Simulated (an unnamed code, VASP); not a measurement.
## Mn3GaC in two plane-wave programs

One calculation is typed for both programs; each brings its own data sets and cutoff. How far apart do they land? The cell is taken from a series of VASP runs on this material, whose earlier steps may have relaxed, scaled or displaced it; both programs get it as it stands.

Calculated with the unnamed code; plane waves, with VASP 6.6.1 beside it; relaxation of cell and atoms at r2SCAN and relaxation of cell and atoms at r2SCAN with rVV10.

## (1) Set-up

The structure is tetragonal, space group P4/mmm (No. 123). The conventional cell has a = 4.021 Å, b = 4.021 Å, c = 3.996 Å, α = 90.00°, β = 90.00°, γ = 90.00°. Ga has 12 Mn at 2.83 to 2.84 Å nearest. Nearest to Mn lie 2 C at 2.01 Å and 8 Mn at 2.83 to 2.84 Å and 4 Ga at 2.83 Å. Nearest to Mn lie 2 C at 2.00 Å and 8 Mn at 2.83 Å and 4 Ga at 2.84 Å. Nearest to C lie 6 Mn at 2.00 to 2.01 Å. Farther neighbours are not listed.

Structure file:

```cif
data_structure
_symmetry_space_group_name_H-M 'P4/mmm'
_symmetry_Int_Tables_number 123
_cell_length_a 4.0214
_cell_length_b 4.0214
_cell_length_c 3.9958
_cell_angle_alpha 90.000
_cell_angle_beta 90.000
_cell_angle_gamma 90.000
_cell_volume 64.62
loop_
_atom_site_label
_atom_site_type_symbol
_atom_site_symmetry_multiplicity
_atom_site_Wyckoff_symbol
_atom_site_fract_x
_atom_site_fract_y
_atom_site_fract_z
_atom_site_occupancy
Ga1 Ga 1 a 0.00000 0.00000 0.00000 1
Mn1 Mn 2 e 0.50000 0.00000 0.50000 1
Mn2 Mn 1 c 0.50000 0.50000 0.00000 1
C1 C 1 d 0.50000 0.50000 0.50000 1
```

## (2) VASP: relaxation of cell and atoms, r2SCAN

The relaxed volume is the usual yardstick between codes: its relative difference is about their pressure difference at one cell divided by the bulk modulus.

Lines of VASP's logs that name or quote its potential files are left out.

INCAR

```
SYSTEM = Mn3GaC
PREC = Accurate
ENCUT = 520
EDIFF = 1E-06
NELM = 100
ISMEAR = 1
SIGMA = 0.15
LREAL = .FALSE.
ALGO = Normal
METAGGA = R2SCAN
LASPH = .TRUE.
NBANDS = 37
ISPIN = 2
MAGMOM = 0 4 -4 4 0
LMAXMIX = 4
LORBIT = 11
LWAVE = .FALSE.
LCHARG = .FALSE.
KPAR = 4
IBRION = 2
NSW = 50
ISIF = 3
EDIFFG = -0.004
```

POSCAR

```
Mn3GaC
1.0
    4.0213868341      0.0000000000      0.0000000000
    0.0000000000      3.9958027941      0.0000000000
    0.0000000000      0.0000000000      4.0213868341
Ga Mn C
1 3 1
Direct
    0.0000000000      0.0000000000      0.0000000000
    0.5000000000      0.5000000000      0.0000000000
    0.5000000000      0.0000000000      0.5000000000
    0.0000000000      0.5000000000      0.5000000000
    0.5000000000      0.5000000000      0.5000000000
```

KPOINTS

```
Automatic mesh
0
Gamma
8 8 8
0 0 0
```

Potentials, in the order of the species: Ga_d, Mn_pv and C (PBE family, release 64).

Run with:

```sh
$ mpirun -np 4 vasp_std
```

Numbers of over 12 decimals in the logs are rounded to 6 here.

Log:

```text
[banner, memory and clock lines left out]
running    4 mpi-ranks, on    1 nodes
 distrk:  each k-point on    1 cores,    4 groups
 distr:  one band on    1 cores,    1 groups

 POSCAR found type information on POSCAR GaMnC
 POSCAR found :  3 types and       5 ions
|                                                                             |
|               ----> ADVICE to this user running VASP <----                  |
|                                                                             |
|     You enforced a specific xc type in the INCAR file but a different       |
|     [... a line on the potential file left out ...]
|     I HOPE YOU KNOW WHAT YOU ARE DOING!                                     |
|                                                                             |

 LDA part: xc-table for (None), standard interpolation
 POSCAR, INCAR and KPOINTS ok, starting setup
 FFT: planning ... GRIDC
 FFT: planning ... GRID_SOFT
 FFT: planning ... GRID
 WAVECAR not read
 entering main loop
       N       E                     dE             d eps       ncg     rms          rms(c)
DAV:   1     0.610315342268E+03    0.61032E+03   -0.31899E+04 12272   0.241E+03
DAV:   2    -0.125460600397E+02   -0.62286E+03   -0.60196E+03 11120   0.614E+02
DAV:   3    -0.786184554100E+02   -0.66072E+02   -0.63919E+02 12296   0.189E+02
DAV:   4    -0.818002034131E+02   -0.31817E+01   -0.31472E+01 13166   0.408E+01
DAV:   5    -0.818910994525E+02   -0.90896E-01   -0.90817E-01 13433   0.696E+00    0.293E+01
DAV:   6    -0.671672850479E+02    0.14724E+02   -0.74171E+01 13251   0.753E+01    0.225E+01
DAV:   7    -0.662817126005E+02    0.88557E+00   -0.12351E+01 11934   0.324E+01    0.942E+00
DAV:   8    -0.664620839867E+02   -0.18037E+00   -0.10844E+00 12796   0.584E+00    0.560E+00
DAV:   9    -0.665171305479E+02   -0.55047E-01   -0.48785E-01 12853   0.689E+00    0.444E+00
DAV:  10    -0.664537873211E+02    0.63343E-01   -0.23833E-01 12946   0.463E+00    0.987E-01
DAV:  11    -0.664608245454E+02   -0.70372E-02   -0.21830E-02 12237   0.102E+00    0.233E-01
DAV:  12    -0.664610326580E+02   -0.20811E-03   -0.43611E-03 13158   0.374E-01    0.161E-01
DAV:  13    -0.664611098714E+02   -0.77213E-04   -0.57199E-04 11991   0.169E-01    0.908E-02
DAV:  14    -0.664610724886E+02    0.37383E-04   -0.99915E-05 14387   0.703E-02    0.494E-02
DAV:  15    -0.664610479940E+02    0.24495E-04   -0.37058E-05 12247   0.451E-02    0.130E-02
DAV:  16    -0.664610446269E+02    0.33671E-05   -0.54209E-06 10822   0.217E-02    0.391E-03
DAV:  17    -0.664610425556E+02    0.20713E-05   -0.49431E-07  5891   0.543E-03    0.184E-03
DAV:  18    -0.664610414786E+02    0.10770E-05   -0.16834E-07  5740   0.341E-03    0.100E-03
DAV:  19    -0.664610418712E+02   -0.39266E-06   -0.55740E-08  5675   0.186E-03
   1 F= -.66461042E+02 E0= -.66460431E+02  d E =-.664610E+02  mag=     3.6310
 curvature:   0.00 expect dE= 0.000E+00 dE for cont linesearch  0.000E+00
 trial: gam= 0.00000 g(F)=  0.000E+00 g(S)=  0.971E-05 ort = 0.000E+00 (trialstep = 0.100E+01)
 search vector abs. value=  0.971E-05
 bond charge predicted
       N       E                     dE             d eps       ncg     rms          rms(c)
DAV:   1    -0.664613094087E+02   -0.26793E-03   -0.38670E-03 11958   0.691E-01    0.152E-01
DAV:   2    -0.664610716354E+02    0.23777E-03   -0.14201E-03 11939   0.391E-01    0.140E-01
DAV:   3    -0.664610494304E+02    0.22205E-04   -0.14737E-04 12011   0.129E-01    0.393E-02
DAV:   4    -0.664610429333E+02    0.64971E-05   -0.54760E-05 13252   0.712E-02    0.312E-02
DAV:   5    -0.664610404511E+02    0.24822E-05   -0.18166E-05 12795   0.423E-02    0.133E-02
DAV:   6    -0.664610407151E+02   -0.26400E-06   -0.28642E-06 10006   0.149E-02
   2 F= -.66461041E+02 E0= -.66460437E+02  d E =0.115620E-05  mag=     3.6326
 trial-energy change:    0.000001  1 .order    0.000003   -0.000010    0.000016
 step:   0.3835(harm=  0.3835)  dis= 0.00000  next Energy=   -66.461044 (dE=-0.186E-05)
 bond charge predicted
       N       E                     dE             d eps       ncg     rms          rms(c)
DAV:   1    -0.664611377876E+02   -0.97337E-04   -0.14616E-03 11963   0.424E-01    0.939E-02
DAV:   2    -0.664610641838E+02    0.73604E-04   -0.54808E-04 11934   0.243E-01    0.869E-02
DAV:   3    -0.664610490275E+02    0.15156E-04   -0.56931E-05 11975   0.803E-02    0.243E-02
DAV:   4    -0.664610470835E+02    0.19440E-05   -0.20936E-05 13171   0.441E-02    0.191E-02
DAV:   5    -0.664610436725E+02    0.34110E-05   -0.67769E-06 11499   0.259E-02    0.805E-03
DAV:   6    -0.664610417866E+02    0.18859E-05   -0.97858E-07  6195   0.914E-03    0.245E-03
DAV:   7    -0.664610426216E+02   -0.83497E-06   -0.28475E-07  5550   0.452E-03
   3 F= -.66461043E+02 E0= -.66460435E+02  d E =-.750351E-06  mag=     3.6317
 curvature:  -0.19 expect dE=-0.707E-06 dE for cont linesearch -0.706E-06
 trial: gam=-0.23648 g(F)=  0.121E-64 g(S)=  0.368E-05 ort = 0.598E-05 (trialstep = 0.877E+00)
 search vector abs. value=  0.140E-05
 reached required accuracy - stopping structural energy minimisation
```

Hardware: 4 MPI ranks of Intel Xeon 6975P-C (Granite Rapids), shared host.

OUTCAR, selected parts (step 2):

```text
ion  position               nearest neighbor table
   1  0.000  0.000  0.000-   2 2.83   4 2.83   4 2.83   2 2.83   4 2.83   4 2.83   2 2.83   2 2.83
                             3 2.84   3 2.84   3 2.84   3 2.84
   2  0.500  0.500  0.000-   5 2.01   5 2.01   1 2.83   3 2.83   3 2.83   1 2.83   3 2.83   3 2.83
                             1 2.83   1 2.83   4 2.84   4 2.84   4 2.84   4 2.84
   3  0.500  0.000  0.500-   5 2.00   5 2.00   2 2.83   2 2.83   2 2.83   4 2.83   4 2.83   2 2.83
                             4 2.83   4 2.83   1 2.84   1 2.84   1 2.84   1 2.84
   4  0.000  0.500  0.500-   5 2.01   5 2.01   1 2.83   1 2.83   1 2.83   3 2.83   1 2.83   3 2.83
                             3 2.83   3 2.83   2 2.84   2 2.84   2 2.84   2 2.84
   5  0.500  0.500  0.500-   3 2.00   3 2.00   4 2.01   2 2.01   2 2.01   4 2.01

  LATTYP: Found a simple tetragonal cell.
 ALAT       =     4.0213868341
 C/A-ratio  =     0.9936380057

 Subroutine GETGRP returns: Found 16 space group operations
 (whereof 16 operations were pure point group operations)

The static configuration has the point symmetry D_4h.

 Found     75 irreducible k-points:

   k-points           NKPTS =     75   k-points in BZ     NKDIM =     75   number of bands    NBANDS=     37

   dimension x,y,z NGX =    30 NGY =   30 NGZ =   30
   dimension x,y,z NGXF=    60 NGYF=   60 NGZF=   60

   ENCUT  =  520.0 eV  38.22 Ry    6.18 a.u.   7.48  7.43  7.48*2*pi/ulx,y,z

   NELECT =      56.0000    total number of electrons

 k-points in reciprocal lattice and weights: Automatic mesh
   0.00000000  0.00000000  0.00000000       0.002
   0.12500000  0.00000000  0.00000000       0.008
   0.25000000  0.00000000  0.00000000       0.008
   0.37500000  0.00000000  0.00000000       0.008
   0.50000000  0.00000000  0.00000000       0.004
   0.00000000  0.12500000  0.00000000       0.004
   0.12500000  0.12500000  0.00000000       0.016
   0.25000000  0.12500000  0.00000000       0.016
   0.37500000  0.12500000  0.00000000       0.016
[...]
0.50000000  0.37500000  0.50000000       0.004
   0.50000000  0.50000000  0.50000000       0.002

 average (electrostatic) potential at core
       1 -67.0891       2 -72.3157       3 -72.2796       4 -72.3157       5 -48.5645

 E-fermi :   7.8270

 spin component 1
 k-point     1 :       0.0000    0.0000    0.0000
  band No.  band energies     occupation
    ...
     25       5.2330      1.00000
     26       5.2330      1.00000
     27       5.6852      1.00000
     28       6.0376      1.00000
     29       7.2684      1.00000
     30       8.4427     -0.00000
     31       9.2835     -0.00000
     32       9.8218     -0.00000
     33       9.8218     -0.00000
     34      10.3648     -0.00000
    ...

 k-point     2 :       0.1250    0.0000    0.0000
  band No.  band energies     occupation
    ...
     25       5.1957      1.00000
     26       5.5850      1.00000
     27       5.6931      1.00000
     28       6.2658      1.00000
     29       7.3944      1.00018
     30       8.5933     -0.00000
     31       8.9513     -0.00000
     32       9.6235     -0.00000
     33       9.7166     -0.00000
     34       9.8167     -0.00000
    ...

 k-point     3 :       0.2500    0.0000    0.0000
  band No.  band energies     occupation
    ...
     25       5.0938      1.00000
     26       5.4402      1.00000
     27       6.2850      1.00000
     28       6.7525      1.00000
     29       7.3641      1.00006
     30       8.4670     -0.00000
     31       8.9845     -0.00000
     32       9.2155     -0.00000
     33       9.2937     -0.00000
     34       9.8044     -0.00000
    ...

 k-point     4 :       0.3750    0.0000    0.0000
  band No.  band energies     occupation
    ...
     25       4.9628      1.00000
     26       5.1362      1.00000
     27       7.0600      1.00000
     28       7.2593      1.00000
     29       7.2675      1.00000
     30       8.0603     -0.02515
     31       8.6676     -0.00000
     32       9.2057     -0.00000
     33       9.2637     -0.00000
     34       9.7922     -0.00000
    ...

 k-point     5 :       0.5000    0.0000    0.0000
  band No.  band energies     occupation
    ...
     26       4.9978      1.00000
     27       7.2354      1.00000
     28       7.6138      1.03095
     29       7.6329      1.03478
     30       7.7429      0.90167
     31       8.1966     -0.00136
     32       9.2095     -0.00000
     33       9.3448     -0.00000
     34       9.7871     -0.00000
     35      12.0567      0.00000
    ...

 k-point     6 :       0.0000    0.1250    0.0000
  band No.  band energies     occupation
    ...
     25       5.2379      1.00000
     26       5.2379      1.00000
     27       5.6866      1.00000
     28       6.0377      1.00000
     29       6.8464      1.00000
     30       8.3634     -0.00000
     31       9.2633     -0.00000
     32       9.8402     -0.00000
     33       9.8402     -0.00000
     34      10.2611     -0.00000
    ...

  Total        0.0131639      0.0059384      0.0131639     -0.0000000     -0.0000000      0.0000000
  in kB        0.3263286      0.1472116      0.3263286     -0.0000000     -0.0000000      0.0000000
  external PRESSURE =       0.2666229 kB  Pullay stress =       0.0000000 kB

  energy-cutoff  :      520.00
  volume of cell :       64.63
      direct lattice vectors                 reciprocal lattice vectors
     4.021706170  0.000000000  0.000000000     0.248650686  0.000000000 -0.000000000
    -0.000000000  3.995939303 -0.000000000    -0.000000000  0.250254051 -0.000000000
     0.000000000  0.000000000  4.021706170    -0.000000000  0.000000000  0.248650686

 POSITION                                       TOTAL-FORCE (eV/Angst)
 -----------------------------------------------------------------------------------
      0.00000      0.00000      0.00000         0.000000     -0.000000      0.000000
      2.01085      1.99797     -0.00000         0.000000     -0.000000      0.000000
      2.01085      0.00000      2.01085         0.000000     -0.000000      0.000000
     -0.00000      1.99797      2.01085        -0.000000     -0.000000      0.000000
      2.01085      1.99797      2.01085         0.000000      0.000000      0.000000
 -----------------------------------------------------------------------------------
    total drift:                                0.000000      0.000000     -0.000000

  FREE ENERGIE OF THE ION-ELECTRON SYSTEM (eV)
  ---------------------------------------------------
  free  energy   TOTEN  =       -66.4610426216 eV

  energy  without entropy=      -66.4592188292  energy(sigma->0) =      -66.46043469

 reached required accuracy - stopping structural energy minimisation

 total charge
# of ion       s       p       d       tot
------------------------------------------
    1        0.883   0.777   9.957  11.618
    2        0.324   6.309   5.025  11.658
    3        0.320   6.322   5.040  11.682
    4        0.324   6.309   5.025  11.658
    5        0.891   1.581   0.000   2.471
--------------------------------------------------
tot          2.741  21.298  25.047  49.087

 magnetization (x)
# of ion       s       p       d       tot
------------------------------------------
    1       -0.005  -0.087   0.008  -0.084
    2        0.044   0.036   3.468   3.548
    3       -0.051  -0.039  -3.288  -3.378
    4        0.044   0.036   3.468   3.548
    5       -0.009  -0.050   0.000  -0.059
--------------------------------------------------
tot          0.023  -0.103   3.656   3.576

[... 6 further parts left out ...]
```

CONTCAR:

```
Mn3GaC
   1.00000000000000
     4.0217061704275459    0.0000000000000000    0.0000000000000000
    -0.0000000000000000    3.9959393027087251   -0.0000000000000000
     0.0000000000000000    0.0000000000000000    4.0217061704275459
  Ga              Mn              C
     1     3     1
Direct
     0.0000000000000000    0.0000000000000000    0.0000000000000000
     0.5000000000000000    0.5000000000000000    0.0000000000000000
     0.5000000000000000    0.0000000000000000    0.5000000000000000
     0.0000000000000000    0.5000000000000000    0.5000000000000000
     0.5000000000000000    0.5000000000000000    0.5000000000000000
```

The run keeps the 16 symmetry operations of its start, so it cannot find a distortion of lower symmetry.

(Continued in part 2 of 3.)

[Lines on the potential files, build, host, timing and source positions are cut from VASP's logs without a mark.]

[Logs are printed without paths, hosts, clocks, repeated set-up lines and the standing remarks that a program may print on its own settings, such as how far it seeks lower states.]

[Hosts, paths, dates, database ids (printed as entryN), source tags and the programs' standing remarks are cut or masked in the printed files.]
